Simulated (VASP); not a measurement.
# YPO4 (I4_1/amd) in VASP: further runs, part 2 of 2

VASP 6.6.1. The steps go on from the part before.

## Step 3: Single point, PBEsol (cell and atoms relaxed tightly for response)

Input file INCAR:

```
PREC = Accurate
ENCUT = 520
EDIFF = 1E-6
ISMEAR = 0
SIGMA = 0.01
LREAL = F
LASPH = T
NELM = 100
ALGO = Fast
ISIF = 2
LWAVE = F
LCHARG = T
GGA = PS
LELF = T
LVHAR = T
NBANDS = 52
```

Input file KPOINTS:

```
Automatic mesh
0
Gamma
  6 6 6
```

Input file POSCAR:

```
YPO4
1.0
   -3.4454798913      3.4454798913      3.0006119745
    3.4454798913     -3.4454798913      3.0006119745
    3.4454798913      3.4454798913     -3.0006119745
Y P O
2 2 8
Direct
    0.7500000000      0.2500000000      0.5000000000
    0.0000000000      0.0000000000      0.0000000000
    0.5000000000      0.5000000000      0.0000000000
    0.2500000000      0.7500000000      0.5000000000
    0.1633251932      0.3387743018      0.8245508914
    0.0887743018      0.7642234104      0.6754491086
    0.5142234104      0.3387743018      0.1754491086
    0.0887743018      0.4133251932      0.3245508914
    0.5866748068      0.9112256982      0.6754491086
    0.6612256982      0.8366748068      0.1754491086
    0.2357765896      0.9112256982      0.3245508914
    0.6612256982      0.4857765896      0.8245508914
```

Potentials or basis: VASP PAW PBE potentials, release 64 (Y_sv, P, O).

The run is started by

```console
> cat potpaw_PBE.64/Y_sv/POTCAR potpaw_PBE.64/P/POTCAR potpaw_PBE.64/O/POTCAR > POTCAR
> mpirun -np 1 vasp_std > vasp.out
```

OUTCAR:

```text
PREC = Accurate
   ENCUT = 520
   EDIFF = 1E-6
   ISMEAR = 0
   LREAL = F
   LASPH = T
   NELM = 100
   ISIF = 2
   GGA = PS

 ion  position               nearest neighbor table
   1  0.750  0.250  0.500-   5 2.30   7 2.30  10 2.30  12 2.30   9 2.37   6 2.37   8 2.37  11 2.37
                             4 3.00   4 3.00   2 3.76   2 3.76   2 3.76   2 3.76
   2  0.000  0.000  0.000-   6 2.30   8 2.30   9 2.30  11 2.30   7 2.37  10 2.37   5 2.37  12 2.37
                             3 3.00   3 3.00   1 3.76   1 3.76   1 3.76   1 3.76
[... 1560 lines left out ...]
 -----------------------------------------------------------------------------
  energy-cutoff  :      520.00
  volume of cell :      142.49
      direct lattice vectors                 reciprocal lattice vectors
    -3.445479891  3.445479891  3.000611974     0.000000000  0.145117666  0.166632675
     3.445479891 -3.445479891  3.000611974     0.145117666  0.000000000  0.166632675
     3.445479891  3.445479891 -3.000611974     0.145117666  0.145117666  0.000000000

 POSITION                                       TOTAL-FORCE (eV/Angst)
 -----------------------------------------------------------------------------------
     -0.00000      3.44548      1.50031        -0.000000      0.000000      0.000000
      0.00000      0.00000      0.00000        -0.000000      0.000000      0.000000
      0.00000      0.00000      3.00061        -0.000000      0.000000      0.000000
      3.44548     -0.00000      1.50031        -0.000000      0.000000      0.000000
      3.44548      2.23647     -0.96755        -0.000000     -0.022580     -0.004968
      4.65449      0.00000      0.53275         0.022580      0.000000     -0.004968
      0.00000      1.20901      2.03306        -0.000000      0.022580     -0.004968
      2.23647      0.00000      0.53275        -0.022580      0.000000     -0.004968
      3.44548      1.20901      2.46786        -0.000000      0.022580      0.004968
      1.20901      0.00000      3.96816         0.022580      0.000000      0.004968
      3.44548     -1.20901      2.46786        -0.000000     -0.022580      0.004968
      2.23647      3.44548      0.96755        -0.022580      0.000000      0.004968
 -----------------------------------------------------------------------------------
    total drift:                                0.000000      0.000000     -0.000000

  FREE ENERGIE OF THE ION-ELECTRON SYSTEM (eV)
  ---------------------------------------------------
  free  energy   TOTEN  =      -104.2159433740 eV

  energy  without entropy=     -104.2159433740  energy(sigma->0) =     -104.21594337
```

OSZICAR:

```text
N       E                     dE             d eps       ncg     rms          rms(c)
DAV:   1     0.530992095577E+03    0.53099E+03   -0.43601E+04  3120   0.152E+03
DAV:   2    -0.790569493199E+02   -0.61005E+03   -0.58826E+03  3896   0.363E+02
[... 13 lines left out ...]
RMM:  16    -0.104216015374E+03   -0.48639E-04   -0.70548E-04  5650   0.797E-02    0.161E-01
RMM:  17    -0.104215979597E+03    0.35777E-04   -0.30101E-04  5541   0.484E-02    0.976E-02
RMM:  18    -0.104215937666E+03    0.41931E-04   -0.21738E-04  5311   0.504E-02    0.375E-02
RMM:  19    -0.104215937438E+03    0.22776E-06   -0.13000E-04  5519   0.356E-02    0.158E-02
RMM:  20    -0.104215941242E+03   -0.38040E-05   -0.36963E-05  5130   0.164E-02    0.800E-03
RMM:  21    -0.104215942930E+03   -0.16881E-05   -0.16100E-05  4704   0.112E-02    0.133E-02
RMM:  22    -0.104215943374E+03   -0.44392E-06   -0.52199E-06  3800   0.646E-03
   1 F= -.10421594E+03 E0= -.10421594E+03  d E =-.103269E-19
```

stdout:

```text
POSCAR found type information on POSCAR Y P O
 POSCAR found :  3 types and      12 ions
 scaLAPACK will be used
 -----------------------------------------------------------------------------
|                                                                             |
|                                                                             |
|     You enforced a specific xc type in the INCAR file but a different       |
|     I HOPE YOU KNOW WHAT YOU ARE DOING!                                     |
|                                                                             |
 -----------------------------------------------------------------------------

 LDA part: xc-table for (Slater+PW92), standard interpolation
 POSCAR, INCAR and KPOINTS ok, starting setup
 FFT: planning ... GRIDC
 FFT: planning ... GRID_SOFT
 FFT: planning ... GRID
 WAVECAR not read
 entering main loop
WARNING in EDDRMM: call to ZHEGV failed, returncode =   8  4     34
WARNING in EDDRMM: call to ZHEGV failed, returncode =   8  4     24
WARNING in EDDRMM: call to ZHEGV failed, returncode =   8  4     38
WARNING in EDDRMM: call to ZHEGV failed, returncode =   8  4     26
WARNING in EDDRMM: call to ZHEGV failed, returncode =   8  4     15
WARNING in EDDRMM: call to ZHEGV failed, returncode =   8  4     11
WARNING in EDDRMM: call to ZHEGV failed, returncode =   8  4     13
WARNING in EDDRMM: call to ZHEGV failed, returncode =   6  3     24
WARNING in EDDRMM: call to ZHEGV failed, returncode =   6  3     17
WARNING in EDDRMM: call to ZHEGV failed, returncode =   6  3      4
WARNING in EDDRMM: call to ZHEGV failed, returncode =   6  3      8
```

It took 12 min on 1 thread of AMD EPYC 7R13 (Zen 3), shared host; peak memory 0.41 GiB.

What came out:

```yaml
Free_energy: -104.2159 eV
Pressure: -0.1 GPa
Largest_force: 0.023 eV/Å
Band_gap_on_the_k_mesh: 5.96 eV, indirect (least direct gap 6.04 eV)
```

Forces in eV/Å, atoms in the order of the input:
```
Y    0.000  0.000  0.000
Y    0.000  0.000  0.000
P    0.000  0.000  0.000
P    0.000  0.000  0.000
O    0.000 -0.023 -0.005
O    0.023  0.000 -0.005
O    0.000  0.023 -0.005
O   -0.023  0.000 -0.005
O    0.000  0.023  0.005
O    0.023  0.000  0.005
O    0.000 -0.023  0.005
O   -0.023  0.000  0.005
```

Stress tensor (GPa, compression positive):
```
-0.22  0.00  0.00
 0.00 -0.22  0.00
 0.00  0.00  0.10
```

Levels at points of the mesh, in eV from the valence-band top:
| k point | band 36 | band 37 | band 38 | band 39 | band 40 | band 41 | band 42 | band 43 | band 44 | band 45 |
| --- | --- | --- | --- | --- | --- | --- | --- | --- | --- | --- |
| (0.00, 0.00, 0.00) | -0.74 | -0.53 | -0.53 | -0.51 | 0.00 | 6.04 | 6.28 | 7.05 | 7.32 | 7.34 |
| (0.50, 0.00, 0.00) | -1.11 | -0.84 | -0.81 | -0.20 | -0.14 | 6.38 | 6.52 | 7.02 | 7.11 | 7.70 |
| (0.50, 0.50, 0.00) | -0.77 | -0.76 | -0.76 | -0.47 | -0.47 | 6.05 | 6.05 | 7.10 | 7.10 | 7.15 |
| (0.50, 0.50, 0.50) | -1.07 | -1.06 | -1.06 | -0.68 | -0.68 | 6.83 | 6.83 | 7.17 | 7.17 | 7.58 |

Caveat: the PAW data sets were made with another functional, which shifts forces and pressure a little. A k mesh can miss the band edges.
